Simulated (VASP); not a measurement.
# HfZr3S8 (P-3m1) in VASP: single point with PBE

Aim: the single point of HfZr3S8 with PBE.

All numbers are computed with VASP 6.6.1; they aren't measurements. Logs are shortened: lines on timing, memory, paths and dates and some standing lists are left out, and cuts for length are marked.

### Step 1. The cell of the first run

The structure is trigonal, space group P-3m1 (No. 164). Conventional cell: a = 7.354 Å, b = 7.354 Å, c = 6.766 Å, α = 90.00°, β = 90.00°, γ = 120.00°. Within 3.4 Å of Hf (site symmetry -3m) lie 6 S at 2.56 Å. Zr (site symmetry 2/m) has 6 S at 2.57 to 2.58 Å within 3.4 Å. Within 3.4 Å of S (site symmetry m) lie 1 Hf at 2.56 Å and 2 Zr at 2.58 Å. Within 3.4 Å of S (site symmetry 3m) lie 3 Zr at 2.57 Å.

### Step 2. Single point, PBE

Input file INCAR:

```
  PREC = Accurate
  ENCUT = 500
  EDIFF = 1E-6
  ISMEAR = 0
  SIGMA = 0.02
  LREAL = False
  LASPH = True
  NELM = 120
  ALGO = Normal
  ISIF = 2
  LWAVE = False
  LCHARG = True
  GGA = PE
  LELF = True
  LVHAR = True
  NBANDS = 59
  GGA_COMPAT = False
```

Input file KPOINTS:

```
regular mesh
0
Gamma
  4 6 6
```

Input file POSCAR:

```
HfZr3S8
1.0
    0.0000000000      0.0000000000      6.7656871004
   -3.6768764000      6.3685367380      0.0000000000
   -3.6768764000     -6.3685367380      0.0000000000
Hf Zr S
1 3 8
Direct
    0.0000000000      0.0000000000      0.5000000000
    0.0000000000      0.5000000000      0.5000000000
    0.0000000000      0.0000000000      0.0000000000
    0.0000000000      0.5000000000      0.0000000000
    0.7861043590      0.8344459050      0.1688918101
    0.7856120282      0.3333333333      0.1666666667
    0.7861043590      0.8344459050      0.6655540950
    0.7861043590      0.3311081899      0.6655540950
    0.2138956410      0.1655540950      0.3344459050
    0.2138956410      0.6688918101      0.3344459050
    0.2138956410      0.1655540950      0.8311081899
    0.2143879718      0.6666666667      0.8333333333
```

Potentials or basis: VASP PAW PBE potentials, release 64 (Hf_pv, Zr_sv, S).

Run with:

```
> cat potpaw_PBE.64/Hf_pv/POTCAR potpaw_PBE.64/Zr_sv/POTCAR potpaw_PBE.64/S/POTCAR > POTCAR
> mpirun -np 1 vasp_std > vasp.out
```

OUTCAR:

```text
PREC = Accurate
   ENCUT = 500
   EDIFF = 1E-6
   ISMEAR = 0
   LREAL = False
   LASPH = True
   NELM = 120
   ISIF = 2
   GGA = PE

 ion  position               nearest neighbor table
   1  0.000  0.000  0.500-   5 2.56   8 2.56  10 2.56  11 2.56   7 2.56   9 2.56   4 3.68   4 3.68
                             2 3.68   3 3.68   2 3.68   3 3.68
   2  0.000  0.500  0.500-   6 2.57  12 2.57   9 2.58   7 2.58  10 2.58   8 2.58   3 3.68   3 3.68
                             4 3.68   4 3.68   1 3.68   1 3.68
   3  0.000  0.000  0.000-   6 2.57  12 2.57   9 2.58   7 2.58  11 2.58   5 2.58   2 3.68   2 3.68
                             4 3.68   1 3.68   4 3.68   1 3.68
   4  0.000  0.500  0.000-   6 2.57  12 2.57   8 2.58  10 2.58  11 2.58   5 2.58   1 3.68   1 3.68
                             3 3.68   2 3.68   3 3.68   2 3.68
   5  0.786  0.834  0.169-   1 2.56   4 2.58   3 2.58
   6  0.786  0.333  0.167-   2 2.57   3 2.57   4 2.57
   7  0.786  0.834  0.666-   1 2.56   2 2.58   3 2.58
   8  0.786  0.331  0.666-   1 2.56   4 2.58   2 2.58
   9  0.214  0.166  0.334-   1 2.56   2 2.58   3 2.58
  10  0.214  0.669  0.334-   1 2.56   4 2.58   2 2.58
  11  0.214  0.166  0.831-   1 2.56   4 2.58   3 2.58
  12  0.214  0.667  0.833-   2 2.57   3 2.57   4 2.57

  LATTYP: Found a hexagonal cell.
 ALAT       =     7.3537528000
 C/A-ratio  =     0.9200318918

  Lattice vectors:

 A1 = (  -3.6768764000,   6.3685367380,   0.0000000000)
 A2 = (  -3.6768764000,  -6.3685367380,   0.0000000000)
 A3 = (   0.0000000000,   0.0000000000,   6.7656871004)

Analysis of symmetry for initial positions (statically):
=====================================================================
 Subroutine PRICEL returns:
 Original cell was already a primitive cell.

 Routine SETGRP: Setting up the symmetry group for a
 hexagonal supercell.

 Subroutine GETGRP returns: Found 12 space group operations
 (whereof  4 operations were pure point group operations)
 out of a pool of 24 trial point group operations.

The static configuration has the point symmetry C_2h.
 The point group associated with its full space group is D_3d.

Analysis of symmetry for dynamics (positions and initial velocities):
=====================================================================
 Subroutine PRICEL returns:
 Original cell was already a primitive cell.

 Routine SETGRP: Setting up the symmetry group for a
 hexagonal supercell.
[... 135 lines left out ...]
   PSTRESS=    0.0 pullay stress
   NELECT =      94.0000    total number of electrons
   NUPDOWN=      -1.0000    fix difference up-down
   EMIN   =  10.00;   EMAX   =-10.00  energy-range for DOS
   EFERMI =   0.00;   METHOD = LEGACY
   ISMEAR =     0;   SIGMA  =   0.02  broadening in eV -4-tet -1-fermi 0-gaus
   EFERMI_NEDOS =   21; number of points for ismear=-14 and -15
   IALGO  =     38    algorithm
   IMIX   =      4    mixing-type and parameters
     AMIX     =   0.40;   BMIX     =  1.00
     AMIX_MAG =   1.60;   BMIX_MAG =  1.00
  volume/ion in A,a.u.               =      26.40       178.19
  Fermi-wavevector in a.u.,A,eV,Ry     =   1.091852  2.063302 16.220071  1.192142
  Thomas-Fermi vector in A             =   2.228106
   LORBIT       =      0    0 simple, 1 ext, 2 COOP (PROOUT), +10 PAW based schemes
   GGA     = PE    functional components
   LHFCALC =     F    Hartree Fock is set to
   AEXX    =    0.0000 exact exchange contribution
   IVDW    =     0    specifies the selected vdW correction
   LEPSILON=     F    determine dielectric tensor
   LRPA    =     F    only Hartree local field effects (RPA)
 non-spin polarized calculation
 Gauss-broadening in eV      SIGMA  =   0.02
  energy-cutoff  :      500.00
  volume of cell :      316.86
 maximum number of plane-waves:      8083
 NGX is ok and might be reduce to    50
   NGX = 25   NGY = 27   NGZ = 27

 number of electron      94.0000001 magnetization

 Free energy of the ion-electron system (eV)
  ---------------------------------------------------
  ext. energy  EPLUGINS =         0.00000000
  ---------------------------------------------------
  free energy    TOTEN  =       -87.25368315 eV

  energy without entropy =      -87.25368315  energy(sigma->0) =      -87.25368315

 E-fermi :   2.8494     XC(G=0):  -8.6529

 val. band max:        2.6478323420   @ k =   0.0000   0.0000   0.0000
 cond. band min:       3.7685864490   @ k =   0.5000   0.0000   0.0000
 fundamental gap:      1.1207541070
 Fermi energy:         2.8493953586

 k-point     1 :       0.0000    0.0000    0.0000
  band No.  band energies     occupation
      1     -46.2634      2.00000
      2     -46.2497      2.00000
      3     -46.2497      2.00000
      4     -27.9575      2.00000
      5     -27.9557      2.00000
      6     -27.9557      2.00000
[... 1477 lines left out ...]
     58       6.3671      0.00000
     59       6.4799      0.00000

------------------------ aborting loop because EDIFF is reached ----------------------------------------

  FORCE on cell =-STRESS in cart. coord.  units (eV):
  Direction    XX          YY          ZZ          XY          YZ          ZX
  --------------------------------------------------------------------------------------
  -------------------------------------------------------------------------------------
  Total       -0.3440166     -0.3440166     -0.2093795     -0.0000000      0.0000000      0.0000000
  in kB       -1.7395197     -1.7395197     -1.0587276     -0.0000000      0.0000000      0.0000000
  external PRESSURE =      -1.5125890 kB  Pullay stress =       0.0000000 kB

 VOLUME and BASIS-vectors are now :
 -----------------------------------------------------------------------------
  energy-cutoff  :      500.00
  volume of cell :      316.86
      direct lattice vectors                 reciprocal lattice vectors
     0.000000000  0.000000000  6.765687100     0.000000000  0.000000000  0.147804648
    -3.676876400  6.368536738  0.000000000    -0.135984990  0.078510971  0.000000000
    -3.676876400 -6.368536738  0.000000000    -0.135984990 -0.078510971  0.000000000

 POSITION                                       TOTAL-FORCE (eV/Angst)
 -----------------------------------------------------------------------------------
     -1.83844     -3.18427      0.00000        -0.000000     -0.000000      0.000000
     -3.67688      0.00000      0.00000        -0.000000     -0.000000      0.000000
      0.00000      0.00000      0.00000        -0.000000     -0.000000      0.000000
     -1.83844      3.18427      0.00000        -0.000000     -0.000000      0.000000
     -3.68915      4.23861      5.31854        -0.032791     -0.018932      0.017436
     -1.83844      1.06142      5.31521        -0.000000     -0.000000     -0.004838
     -5.51531      1.07559      5.31854        -0.000000      0.037864      0.017436
     -3.66460     -2.12993      5.31854         0.032791     -0.018932      0.017436
     -1.83844     -1.07559      1.44715        -0.000000     -0.037864     -0.017436
     -3.68915      2.12993      1.44715        -0.032791      0.018932     -0.017436
     -3.66460     -4.23861      1.44715         0.032791      0.018932     -0.017436
     -5.51531     -1.06142      1.45048        -0.000000     -0.000000      0.004838
 -----------------------------------------------------------------------------------
    total drift:                                0.000000      0.000000     -0.000000

  FREE ENERGIE OF THE ION-ELECTRON SYSTEM (eV)
  ---------------------------------------------------
  free  energy   TOTEN  =       -87.2536831491 eV

  energy  without entropy=      -87.2536831491  energy(sigma->0) =      -87.25368315
```

stdout:

```text
POSCAR found type information on POSCAR HfZrS
 POSCAR found :  3 types and      12 ions
 scaLAPACK will be used
 LDA part: xc-table for (Slater+PW92), standard interpolation
 POSCAR, INCAR and KPOINTS ok, starting setup
 FFT: planning ... GRIDC
 FFT: planning ... GRID_SOFT
 FFT: planning ... GRID
 WAVECAR not read
 entering main loop
```

Run time: 6.1 min. Hardware: 1 thread of AMD EPYC 9R45 (Zen 5), shared host; peak memory 0.56 GiB.

What came out:

| Quantity | Value |
| --- | --- |
| Free energy | -87.2537 eV |
| Pressure | -0.2 GPa |
| Largest force | 0.042 eV/Å |
| Band gap on the k mesh | 1.12 eV (least direct gap 1.14 eV) |

Forces in eV/Å, atoms in the order of the input:
```
Hf   0.000  0.000  0.000
Zr   0.000  0.000  0.000
Zr   0.000  0.000  0.000
Zr   0.000  0.000  0.000
S   -0.033 -0.019  0.017
S    0.000  0.000 -0.005
S    0.000  0.038  0.017
S    0.033 -0.019  0.017
S    0.000 -0.038 -0.017
S   -0.033  0.019 -0.017
S    0.033  0.019 -0.017
S    0.000  0.000  0.005
```

Caveat: spin-orbit coupling is left out, which moves the levels of the heavy elements; this functional lacks dispersion, which binds the layers, so the pressure and a relaxed spacing across them are unreliable. A k mesh can miss the band edges.
